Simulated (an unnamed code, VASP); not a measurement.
# Cross-check of Y3GaC between VASP and the unnamed code, part 2 of 2

One calculation is typed for both programs; each brings its own data sets. How far apart do they land? The cell is taken from a series of runs on this material, whose earlier steps may have relaxed, scaled, displaced or heated it; both programs get it as it stands.

VASP 6.6.1 and the unnamed code.

So far: Set-up; VASP: zone-centre phonons, PBEsol.

**2. VASP: zone-centre phonons, PBEsol (continued)**

Level of this step: PBEsol; plane waves and PAW (Y_sv, Ga_d, C) (VASP).

Numbers of over 12 decimals in the logs are rounded to 6 here.

Parts of OUTCAR (step 2):

```text
ion  position               nearest neighbor table
   1  0.500  0.000  0.500-   5 2.40   5 2.40   4 3.40   2 3.40   2 3.40   4 3.40   2 3.40   3 3.40
                             3 3.40   2 3.40   3 3.40   4 3.40   4 3.40   3 3.40
   2  0.500  0.500  0.000-   5 2.40   5 2.40   4 3.40   1 3.40   1 3.40   3 3.40   3 3.40   1 3.40
                             4 3.40   1 3.40   3 3.40   4 3.40   3 3.40   4 3.40
   3  0.000  0.500  0.500-   5 2.40   5 2.40   4 3.40   1 3.40   2 3.40   4 3.40   1 3.40   4 3.40
                             4 3.40   1 3.40   2 3.40   2 3.40   2 3.40   1 3.40
   4  0.000  0.000  0.000-   1 3.40   2 3.40   3 3.40   1 3.40   3 3.40   2 3.40   3 3.40   3 3.40
                             1 3.40   2 3.40   1 3.40   2 3.40
   5  0.500  0.500  0.500-   1 2.40   2 2.40   3 2.40   2 2.40   1 2.40   3 2.40

  LATTYP: Found a simple cubic cell.
 ALAT       =     4.8062686968

 Subroutine GETGRP returns: Found 48 space group operations
 (whereof 48 operations were pure point group operations)

The static configuration has the point symmetry O_h .

 Found     35 irreducible k-points:

   k-points           NKPTS =     35   k-points in BZ     NKDIM =     35   number of bands    NBANDS=     31

   dimension x,y,z NGX =    40 NGY =   40 NGZ =   40
   dimension x,y,z NGXF=    80 NGYF=   80 NGZF=   80

   ENCUT  =  600.0 eV  44.10 Ry    6.64 a.u.   9.60  9.60  9.60*2*pi/ulx,y,z

   NELECT =      50.0000    total number of electrons

 k-points in reciprocal lattice and weights: Automatic mesh
   0.00000000  0.00000000  0.00000000       0.002
   0.12500000  0.00000000  0.00000000       0.012
   0.25000000  0.00000000  0.00000000       0.012
   0.37500000  0.00000000  0.00000000       0.012
   0.50000000  0.00000000  0.00000000       0.006
   0.12500000  0.12500000  0.00000000       0.023
   0.25000000  0.12500000  0.00000000       0.047
   0.37500000  0.12500000  0.00000000       0.047
   0.50000000  0.12500000  0.00000000       0.023
[...]
0.50000000  0.50000000  0.37500000       0.012
   0.50000000  0.50000000  0.50000000       0.002

 average (electrostatic) potential at core
       1 -36.1538       2 -36.1538       3 -36.1538       4 -65.3239       5 -49.6723

 Eigenvectors and eigenvalues of the dynamical matrix
 ----------------------------------------------------

   1 f  =    8.875369 THz    55.765585 2PiTHz  296.050427 cm-1    36.705558 meV
             X         Y         Z           dx          dy          dz
      2.403134  0.000000  2.403134    -0.006012    0.073185   -0.000000
      2.403134  2.403134  0.000000    -0.006012    0.001538    0.000000
      0.000000  2.403134  2.403134    -0.286116    0.001538   -0.000000
      0.000000  0.000000  0.000000    -0.058135    0.014870   -0.000000
      2.403134  2.403134  2.403134     0.923730   -0.236278   -0.000000

   2 f  =    8.875369 THz    55.765585 2PiTHz  296.050427 cm-1    36.705558 meV
             X         Y         Z           dx          dy          dz
      2.403134  0.000000  2.403134     0.000000    0.000000   -0.006205
      2.403134  2.403134  0.000000     0.000000    0.000000   -0.295327
      0.000000  2.403134  2.403134     0.000000    0.000000   -0.006205
      0.000000  0.000000  0.000000     0.000000    0.000000   -0.060007
      2.403134  2.403134  2.403134    -0.000000   -0.000000    0.953469

   3 f  =    8.875369 THz    55.765585 2PiTHz  296.050427 cm-1    36.705558 meV
             X         Y         Z           dx          dy          dz
      2.403134  0.000000  2.403134    -0.001538   -0.286116   -0.000000
      2.403134  2.403134  0.000000    -0.001538   -0.006012    0.000000
      0.000000  2.403134  2.403134    -0.073185   -0.006012   -0.000000
      0.000000  0.000000  0.000000    -0.014870   -0.058135   -0.000000
      2.403134  2.403134  2.403134     0.236278    0.923730    0.000000

   4 f  =    6.059074 THz    38.070285 2PiTHz  202.108957 cm-1    25.058306 meV
             X         Y         Z           dx          dy          dz
      2.403134  0.000000  2.403134     0.224015    0.650409   -0.006502
      2.403134  2.403134  0.000000     0.224015   -0.325576    0.012989
      0.000000  2.403134  2.403134    -0.447517   -0.325576   -0.006502
      0.000000  0.000000  0.000000     0.055760   -0.081040   -0.001618
      2.403134  2.403134  2.403134    -0.132189    0.192119    0.003837

   5 f  =    6.059074 THz    38.070285 2PiTHz  202.108957 cm-1    25.058306 meV
             X         Y         Z           dx          dy          dz
      2.403134  0.000000  2.403134    -0.321695    0.444453    0.056915
      2.403134  2.403134  0.000000    -0.321695   -0.222481   -0.113700
      0.000000  2.403134  2.403134     0.642656   -0.222481    0.056915
      0.000000  0.000000  0.000000    -0.080074   -0.055378    0.014167
      2.403134  2.403134  2.403134     0.189829    0.131284   -0.033585

   6 f  =    6.059074 THz    38.070285 2PiTHz  202.108957 cm-1    25.058306 meV
             X         Y         Z           dx          dy          dz
      2.403134  0.000000  2.403134     0.050542   -0.053869    0.391080
      2.403134  2.403134  0.000000     0.050542    0.026965   -0.781266
      0.000000  2.403134  2.403134    -0.100968    0.026965    0.391080
      0.000000  0.000000  0.000000     0.012580    0.006712    0.097344
      2.403134  2.403134  2.403134    -0.029824   -0.015912   -0.230772

   7 f  =    2.761248 THz    17.349432 2PiTHz   92.105314 cm-1    11.419598 meV
             X         Y         Z           dx          dy          dz
      2.403134  0.000000  2.403134    -0.006491   -0.000003   -0.298665
      2.403134  2.403134  0.000000    -0.006491   -0.000005   -0.186774
      0.000000  2.403134  2.403134    -0.004060   -0.000005   -0.298665
      0.000000  0.000000  0.000000     0.019272    0.000014    0.886683
      2.403134  2.403134  2.403134    -0.000129   -0.000000   -0.005936

   8 f  =    2.761248 THz    17.349432 2PiTHz   92.105314 cm-1    11.419598 meV
             X         Y         Z           dx          dy          dz
      2.403134  0.000000  2.403134     0.279479   -0.065879   -0.006073
      2.403134  2.403134  0.000000     0.279479   -0.105345   -0.003798
      0.000000  2.403134  2.403134     0.174776   -0.105345   -0.006073
      0.000000  0.000000  0.000000    -0.829723    0.312749    0.018029
      2.403134  2.403134  2.403134     0.005554   -0.002094   -0.000121

   9 f  =    2.761248 THz    17.349432 2PiTHz   92.105314 cm-1    11.419598 meV
             X         Y         Z           dx          dy          dz
      2.403134  0.000000  2.403134    -0.105320   -0.174817    0.002294
      2.403134  2.403134  0.000000    -0.105320   -0.279545    0.001434
      0.000000  2.403134  2.403134    -0.065863   -0.279545    0.002294
      0.000000  0.000000  0.000000     0.312675    0.829919   -0.006809
      2.403134  2.403134  2.403134    -0.002093   -0.005556    0.000046

  10 f  =    2.651312 THz    16.658683 2PiTHz   88.438239 cm-1    10.964939 meV
             X         Y         Z           dx          dy          dz
      2.403134  0.000000  2.403134    -0.013071    0.000000   -0.705556
      2.403134  2.403134  0.000000     0.013071    0.044941    0.000000
      0.000000  2.403134  2.403134    -0.000000   -0.044941    0.705556
      0.000000  0.000000  0.000000     0.000000   -0.000000   -0.000000
      2.403134  2.403134  2.403134    -0.000000    0.000000    0.000000

  11 f  =    2.651312 THz    16.658683 2PiTHz   88.438239 cm-1    10.964939 meV
             X         Y         Z           dx          dy          dz
      2.403134  0.000000  2.403134     0.492161   -0.000000    0.023188
      2.403134  2.403134  0.000000    -0.492161    0.507188   -0.000000
      0.000000  2.403134  2.403134     0.000000   -0.507188   -0.023188
      0.000000  0.000000  0.000000    -0.000000    0.000000    0.000000
      2.403134  2.403134  2.403134     0.000000    0.000000   -0.000000

  12 f  =    2.651312 THz    16.658683 2PiTHz   88.438239 cm-1    10.964939 meV
             X         Y         Z           dx          dy          dz
      2.403134  0.000000  2.403134     0.507550    0.000000   -0.040655
      2.403134  2.403134  0.000000    -0.507550   -0.490653    0.000000
      0.000000  2.403134  2.403134     0.000000    0.490653    0.040655
      0.000000  0.000000  0.000000    -0.000000   -0.000000   -0.000000
      2.403134  2.403134  2.403134     0.000000   -0.000000    0.000000

  13 f/i=    0.047285 THz     0.297100 2PiTHz    1.577256 cm-1     0.195555 meV
             X         Y         Z           dx          dy          dz
      2.403134  0.000000  2.403134     0.501109    0.052705   -0.024590
      2.403134  2.403134  0.000000     0.501109    0.052714   -0.024585
      0.000000  2.403134  2.403134     0.501025    0.052714   -0.024590
      0.000000  0.000000  0.000000     0.444389    0.046747   -0.021806
      2.403134  2.403134  2.403134     0.189678    0.019953   -0.009308

  14 f/i=    0.047285 THz     0.297100 2PiTHz    1.577256 cm-1     0.195555 meV
             X         Y         Z           dx          dy          dz
      2.403134  0.000000  2.403134     0.049233   -0.497865   -0.064167
      2.403134  2.403134  0.000000     0.049233   -0.497948   -0.064156
      0.000000  2.403134  2.403134     0.049225   -0.497948   -0.064167
      0.000000  0.000000  0.000000     0.043660   -0.441586   -0.056904
      2.403134  2.403134  2.403134     0.018635   -0.188481   -0.024288

  15 f/i=    0.047285 THz     0.297100 2PiTHz    1.577256 cm-1     0.195555 meV
             X         Y         Z           dx          dy          dz
      2.403134  0.000000  2.403134    -0.030976    0.061329   -0.499772
      2.403134  2.403134  0.000000    -0.030976    0.061339   -0.499688
      0.000000  2.403134  2.403134    -0.030971    0.061339   -0.499772
      0.000000  0.000000  0.000000    -0.027470    0.054396   -0.443203
      2.403134  2.403134  2.403134    -0.011725    0.023218   -0.189171

 ELASTIC MODULI CONTR FROM IONIC RELAXATION (kBar)
 Direction    XX          YY          ZZ          XY          YZ          ZX
 --------------------------------------------------------------------------------
 XX           0.0000      0.0000      0.0000      0.0000      0.0000      0.0000
 YY           0.0000      0.0000      0.0000      0.0000      0.0000      0.0000
 ZZ           0.0000      0.0000      0.0000      0.0000      0.0000      0.0000
 XY           0.0000      0.0000      0.0000      0.0000      0.0000      0.0000
 YZ           0.0000      0.0000      0.0000      0.0000      0.0000      0.0000
 ZX           0.0000      0.0000      0.0000      0.0000      0.0000      0.0000
 --------------------------------------------------------------------------------
```

**3. The unnamed code: zone-centre phonons, PBEsol**

The unnamed code runs on its PAW soft_1 files.

The same cell, functional, mesh and smearing now go to the unnamed code, which takes its cutoff from its data sets.

input.yaml reads:

```yaml
crystal:
  lattice:
    - [4.8062686968, 0.0, 0.0]
    - [0.0, 4.8062686968, 0.0]
    - [0.0, 0.0, 4.8062686968]
  atoms:
    - { symbol: "Y", position: [0.5, 0.0, 0.5] }
    - { symbol: "Y", position: [0.5, 0.5, 0.0] }
    - { symbol: "Y", position: [0.0, 0.5, 0.5] }
    - { symbol: Ga, position: [0.0, 0.0, 0.0] }
    - { symbol: C, position: [0.5, 0.5, 0.5] }
kpoints:
  mp_grid: { grid: [8, 8, 8] }
hamiltonian:
  xc: pbesol
  pseudopotentials: { kind: paw, paw: { folder: soft_1 }, xc_functional: pbe }
scf:
  occupations: { method: methfessel_paxton, width: 0.2 }
output:
  eigenvalues: true
phonons:
  method: dfpt
```

Run with:

```sh
$ dft run input.yaml --threads 4 --pin off --max-ram 10240MiB --backend cpu --events-out ev --progress --plain --runs-dir out
```

The program printed:

```text
zone centre: on kpoints.mp_grid the ground state, and the responses unless they are solved on pairs of k-points, stand on 125 of the mesh's 512 k-points, reduced under 8 symmetry operations, with k and −k counted as one. Each operation leaves every solved displacement unchanged or reverses it
Engine: dft, x86_64-unknown-linux-gnu
Pseudopotentials: kind: paw
Pseudopotential: Y, paw, valence charge 11, recommended cutoff 420 eV (normal), soft_1/Y.paw
Pseudopotential: Ga, paw, valence charge 13, recommended cutoff 420 eV (normal), soft_1/Ga.paw
Pseudopotential: C, paw, valence charge 4, recommended cutoff 420 eV (normal), soft_1/C.paw
Functional definition: PBEsol
  exchange = pbesol_x
  correlation = pbesol_c
Crystal: 5 atoms, lattice volume = 111.026 Å³
Basis set: ecut = 420 eV, 2109 PW (Γ), exchange–correlation on 72×72×72 points (8 copies of the dense FFT grid, shifted against one another)
Bands: 30, of which v1, the nominal top of the filled ones, is band 25 counted from 1 (24 counted from 0)
Symmetry: 48 space group operations
k-points: 125 of 512 (irreducible under 8 space group operations)
Non-local potential: Y, projectors of the file, l = 0: 3, l = 1: 2, l = 2: 2, l = 3: 1
Non-local potential: Ga, projectors of the file, l = 0: 2, l = 1: 2, l = 2: 3, l = 3: 1
Non-local potential: C, projectors of the file, l = 0: 2, l = 1: 2, l = 2: 1
PAW form: soft (Blöchl's): semilocal exchange-correlation on the pseudo side does not see the compensation charge
PAW frozen core: Y, regenerated for the run's functional, and the local potential with it (the file was generated under x = pbe(κ = 0.804, μ = 0.219515), c = pbe(β = 0.066725))
PAW frozen core: Ga, regenerated for the run's functional, and the local potential with it (the file was generated under x = pbe(κ = 0.804, μ = 0.219515), c = pbe(β = 0.066725))
PAW frozen core: C, regenerated for the run's functional, and the local potential with it (the file was generated under x = pbe(κ = 0.804, μ = 0.219515), c = pbe(β = 0.066725))
PAW one-centre angular grid: Y, 590 points (default); XC on 64 Gauss nodes
PAW one-centre angular grid: Ga, 590 points (default); XC on 64 Gauss nodes
PAW one-centre angular grid: C, 110 points (default); XC on 64 Gauss nodes
Initial density: superposition of atomic densities (chi_scale 0.1, normalization cell, long waves kept (reshape's long-wave potential 0.00 eV rms))
Initial wavefunctions: pseudopotential atomic-orbital guess
Functional: x = pbesol(κ = 0.804, μ = 0.123457), c = pbesol(β = 0.046)
SCF iter   1: F=—  HF=-15379.956359 eV  |F-HF|=—  |Δ(HF+E_count)|=         —  Δρ=5.97e-2  dr2=9.72e0  ethr=3.10e-3  ⟨swp⟩=5.1  Hψ=14686  notcnv=0
preconditioner: auto → Kerker (q_TF=auto, 2.389 Å⁻¹)  [metal: Δε(μ)=0.025 eV  Ē_g=14.243 eV  σ=0.200 eV  W_gap=0.11  n_scr=26 (ndim 8)  ℏωp=23.4 eV  f_vac=0.000  D(μ)=4.77/eV (n_scr^D=32)]
SCF iter   2: F=—  HF=-15378.073630 eV  |F-HF|=—  |Δ(HF+E_count)|=    1.88e0  S|Δr|=    0.00e0  Δρ=2.31e-2  dr2=1.25e0  ethr=3.10e-3  ⟨swp⟩=2.4  Hψ=7042  notcnv=0  defer=40
SCF iter   3: F=—  HF=-15377.833484 eV  |F-HF|=—  |Δ(HF+E_count)|=   2.40e-1  S|Δr|=    0.00e0  Δρ=1.31e-2  dr2=3.07e-1  ethr=2.51e-3  ⟨swp⟩=2.0  Hψ=5416  notcnv=0  defer=44
SCF iter   4: F=—  HF=-15377.775919 eV  |F-HF|=—  |Δ(HF+E_count)|=   5.76e-2  S|Δr|=    0.00e0  Δρ=6.00e-3  dr2=4.29e-2  ethr=6.14e-4  ⟨swp⟩=2.0  Hψ=5857  notcnv=0  defer=44
SCF iter   5: F=—  HF=-15377.763874 eV  |F-HF|=—  |Δ(HF+E_count)|=   1.20e-2  S|Δr|=    0.00e0  Δρ=1.77e-3  dr2=3.52e-3  ethr=8.58e-5  ⟨swp⟩=2.6  Hψ=7296  notcnv=0  defer=44
SCF iter   6: F=—  HF=-15377.763006 eV  |F-HF|=—  |Δ(HF+E_count)|=   8.69e-4  S|Δr|=    0.00e0  Δρ=3.75e-4  dr2=1.03e-4  ethr=7.03e-6  ⟨swp⟩=2.4  Hψ=5412  notcnv=0  defer=44
SCF iter   7: F=—  HF=-15377.763073 eV  |F-HF|=—  |Δ(HF+E_count)|=   6.70e-5  S|Δr|=    0.00e0  Δρ=1.21e-4  dr2=2.76e-5  ethr=2.06e-7  ⟨swp⟩=2.0  Hψ=5390  notcnv=0  defer=44
SCF iter   8: F=—  HF=-15377.763065 eV  |F-HF|=—  |Δ(HF+E_count)|=   7.70e-6  S|Δr|=    0.00e0  Δρ=3.25e-5  dr2=2.14e-6  ethr=5.53e-8  ⟨swp⟩=2.0  Hψ=5263  notcnv=0  defer=44
SCF iter   9: F=—  HF=-15377.763065 eV  |F-HF|=—  |Δ(HF+E_count)|=   2.92e-7  S|Δr|=    0.00e0  Δρ=1.21e-5  dr2=2.42e-7  ethr=4.29e-9  ⟨swp⟩=2.0  Hψ=5281  notcnv=0  defer=44
SCF iter  10: F=—  HF=-15377.763065 eV  |F-HF|=—  |Δ(HF+E_count)|=   5.36e-8  S|Δr|=    0.00e0  Δρ=4.39e-6  dr2=1.77e-8  ethr=4.84e-10  ⟨swp⟩=2.0  Hψ=4695  notcnv=0  defer=44
SCF iter  11: F=—  HF=-15377.763065 eV  |F-HF|=—  |Δ(HF+E_count)|=  8.22e-10  S|Δr|=    0.00e0  Δρ=6.04e-7  dr2=2.00e-10  ethr=3.54e-11  ⟨swp⟩=2.0  Hψ=4561  notcnv=0  defer=44
SCF iter  12: F=—  HF=-15377.763065 eV  |F-HF|=—  |Δ(HF+E_count)|=  8.19e-11  S|Δr|=    0.00e0  Δρ=9.91e-8  dr2=1.12e-11  ethr=1.00e-12  ⟨swp⟩=2.0  Hψ=4712  notcnv=0  defer=44
SCF iter  13: F=-15377.763065 eV  HF=-15377.763065 eV  |F-HF|=3.64e-12  |Δ(HF+E_count)|=  5.46e-12  S|Δr|=    0.00e0  Δρ=5.42e-8  dr2=1.90e-12  ethr=1.00e-12  ⟨swp⟩=7.9  Hψ=16706  notcnv=0
SCF 1 converged in 13 iterations: F = -15377.763065 eV  dr2 = 1.90e-12
  greatest PAW one-centre occupation: 0.994 electrons in one spin orbital (limit 2), on the Ga atom at site 3 (counted from 0), in its partial waves of l = 2
DFPT response loops at Γ: preconditioner auto → Kerker (q_TF=auto, 2.389 Å⁻¹) (partly filled bands, converged f_vac=0.000); β = 1.00, the filter's whole step (`scf.mixing.beta` (0.50) is not read by the response loops under this deck's `scf.mixing.preconditioner`; to damp them name `kerker` or `kerker_dos`, under which they read `scf.mixing.beta`, and type it under 1.00, their step now; both keys bind the ground state too); Broyden in place of MSR1
SCF converged after 13 iterations
Stability not checked: this state was not tested for a lower state beside it, because cold or Methfessel-Paxton smearing, or corrected tetrahedra, fill the levels in a way that the test cannot read (fill_not_monotonic; see scf.lower_state_search)
Free energy (F): -15377.763065 eV
Harris-Foulkes:  -15377.763065 eV  (|F-HF|=3.64e-12)
Internal energy: -15377.781130 eV  (E = F + TS)
E sigma→0 (E₀):  -15377.767581 eV
Entropy (-TS):   0.018065 eV (3.613 meV/atom)
Fermi energy:    9.993224 eV
Step filling:    the computed levels leave a gap of 0.0000 eV = 0.0 smearing widths at the electron count; against every level under it full and every level over it empty, smearing changes F+E_penalty+E_count by +3.597 meV and its σ→0 estimate by -0.919 meV
--- Per-component energies (eV) ---
  E_band       = -322.022702
  E_kinetic    = 1148.868942
  E_local      = -3150.009475  (includes V_loc(G=0)·N_el)
  E_nonlocal   = 13.681650
  E_hartree    = 1463.365810
  E_xc         = -643.485097
  E_vxc        = -731.517156  (∫ρ·V_xc dr)
  E_paw        = -10337.267560  (= ΣΔE_a)
  E_vpaw       = -529.778224  (= ΣTr[D̂ρ^β])
  E_aug_tail   = -0.000127  (compensation charges beyond the density's cutoff)
  E_ewald      = -3874.265674
  E_core_change = 1.330400  (= ΣΔE_core)
  E_smearing   = 0.018065  (= −TS)
  E_closure    = -0.000000  (closes the sum)
  Σ components = -15377.763065   (vs F -15377.763065, Δ=0.00e0)
--- Band table (eV; the first three rows and the last of 125) ---
  k-point 0: bands = [... 21 lower, 9.8528, 9.8528, 9.8528, 9.9928, 9.9928, 9.9928, 12.0045, 12.0045, ... 1 higher]
  k-point 1: bands = [... 21 lower, 9.6772, 9.7894, 9.8602, 10.0318, 10.0318, 10.0438, 11.4892, 12.1419, ... 1 higher]
  k-point 2: bands = [... 21 lower, 9.4558, 9.4558, 9.9369, 9.9369, 10.1810, 10.1899, 11.4291, 12.5521, ... 1 higher]
  k-point 124: bands = [... 21 lower, 6.5821, 9.8807, 9.8807, 9.8807, 11.6487, 11.6487, 11.6487, 12.2596, ... 1 higher]
--- Phonons (Γ-DFPT): 4 representative perturbations + reference, on 125 of 512 k-points (Σ response iterations 12) ---
  k mesh reduced under 8 symmetry operations, with k and −k counted as one. Each operation leaves every solved displacement unchanged or reverses it
  ASR residual: 9.657e-5 → 0.000e0 eV/Å²; symmetrization residual: 3.223e-6 eV/Å²
  ASR residual per site (eV/Å²): 2.56e-5 2.56e-5 2.56e-5 9.66e-5 2.36e-5
  Γ frequencies (cm⁻¹): 0.00 0.00 0.00 85.53 85.53 85.53 89.70 89.70 89.70 201.41 201.41 201.41 290.11 290.11 290.11
  non-analytic LO–TO correction: not included (Born effective charges unavailable; polar crystals: no LO–TO splitting at Γ)
```

Elapsed: 55 s, on 4 threads of Intel Xeon Platinum 8488C (Sapphire Rapids), shared host; peak memory 1.7 GiB.

Reading the cycles: dr2 is the Hartree energy of the density residual (eV), the measure of convergence; HF is the Harris–Foulkes estimate of the energy, which meets the free energy F at convergence.

**4. Differences**

Known differences besides the potentials themselves: the cutoff is 420 eV in the unnamed code and 600 eV in VASP; the unnamed code makes its cores anew for this functional, VASP keeps those of its PBE data sets. Total energies have different zeros and are not compared.

The two programs side by side:

```csv
quantity,unnamed code,VASP,difference
optical mode 1 to 3 (cm⁻¹),85.5,88.4,-3.29 %
optical mode 4 to 6 (cm⁻¹),89.7,92.1,-2.61 %
optical mode 7 to 9 (cm⁻¹),201.4,202.1,-0.35 %
optical mode 10 to 12 (cm⁻¹),290.1,296.1,-2.01 %
```

Modes are paired by rising frequency, not by their patterns, so a pair may set unlike modes beside each other; they are those without the splitting of longitudinal modes.

**5. Outcome**

* r.m.s. difference of the optical zone-centre modes, each program's sorted by frequency (zone-centre phonons, PBEsol): 3.5 cm⁻¹
* difference in optical mode 1 to 3 (zone-centre phonons, PBEsol): -3.3 %

What this shows: The r.m.s. difference of the optical zone-centre modes, each program's sorted by frequency is 3.5 cm⁻¹ (zone-centre phonons, PBEsol). Among the rows given in per cent, the largest difference of the zone-centre phonons, PBEsol pair is in optical mode 1 to 3, -3.3 %. How closely two codes agree says nothing of how well the functional describes the real material.

[Lines on the potential files, build, host, timing and source positions are cut from VASP's logs without a mark.]

[Logs are printed without paths, hosts, clocks, repeated set-up lines and the standing remarks that a program may print on its own settings, such as how far it seeks lower states.]

[Hosts, paths, dates, database ids (printed as entryN), source tags and the programs' standing remarks are cut or masked in the printed files.]

[VASP runs that did not converge can be left out without a line of their own.]
